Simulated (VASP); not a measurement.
# Ca2Ru2O7: pressure against volume scale, fitted and tested on a withheld row

System: Ca2Ru2O7, 4 Ca, 4 Ru and 14 O in the cell, space group Fd-3m. From the study “Ca2Ru2O7 with r2SCAN: from relaxation to properties”.

Method: r2SCAN, no spin polarisation; plane waves and PAW (Ca_sv, Ru_pv, O) (VASP 6.6.1). Settings shared by all rows: PAW datasets (Ca_sv, Ru_pv, O), PAW release PBE 64, 4×4×4 k-mesh, ENCUT 520 eV, ISMEAR 0, SIGMA 0.05 eV. Spin-orbit coupling is left out; it would split some degenerate bands. The k-sampling is coarse for a metal, so the Fermi level, pressures and the shape of the cell carry errors. Magnetism was not tested. No search among competing phases was made, and a listed structure need not be the one stable at ambient conditions. All values are for a static lattice at zero temperature.

Results; the value marked ? is withheld:

```
volume scale  pressure (GPa)
        0.94           13.88
        0.96               ?
        0.98            4.12
           1           -0.01
        1.02           -3.72
        1.04           -7.02
        1.06           -9.97
```

**Question.** Choose a law, fit it, and give the withheld pressure (volume scale = 0.96).

**Law.** The bulk modulus is B = −dP/d ln V, and it changes with volume, so the pressure is fitted as a parabola in u = ln(V/1). In symbols, P = c0 + c1 u + c2 u², with pressure in GPa.

**Fit.** Least squares on 6 rows gives c0 = -0.012096, c1 = -196.696 and c2 = 447.488.

```
volume scale          u  computed     fit  computed − fit
        0.94  -0.061875     13.88  13.872           0.008
        0.98  -0.020203      4.12   4.144          -0.024
           1          0     -0.01  -0.012           0.002
        1.02   0.019803     -3.72  -3.732           0.012
        1.04   0.039221     -7.02  -7.038           0.018
        1.06   0.058269     -9.97  -9.954          -0.016
```

At V = 1, where u = 0, the slope gives B = −dP/d ln V = 197 GPa. The fit crosses zero pressure at u = -6.2e-5, V = 0.9999.

**Prediction.** At volume scale = 0.96, u = -0.040822, so the law predicts 8.763 GPa. The computed value is 8.72 GPa, 0.043 below the prediction (0.5 % of it). The row lies between fitted rows, so this is an interpolation. The miss is 2.8 times the rms residual of the fit, 0.015.

Measured cost of this study's runs, whether or not they are used above (VASP, SCF, r2SCAN, Ca2Ru2O7, 22 atoms, k-mesh 4×4×4, cutoff 520 eV): 7 runs, 2.4 to 2.8 min each, on 8 MPI ranks of Intel Xeon 6975P-C (Granite Rapids), shared host.

[Lines on the potential files, build, host, timing and source positions are cut from VASP's logs without a mark.]

[Logs are printed without paths, hosts, clocks, repeated set-up lines and the standing remarks that a program may print on its own settings, such as how far it seeks lower states.]

[Hosts, paths, dates, database ids (printed as entryN), source tags and the programs' standing remarks are cut or masked in the printed files.]

[A measured line is paired with the nearest computed mode of its activity, which favours agreement.]

[In band tables of VASP the shares of atoms and orbitals are scaled to a sum of 1 inside the atoms' spheres.]
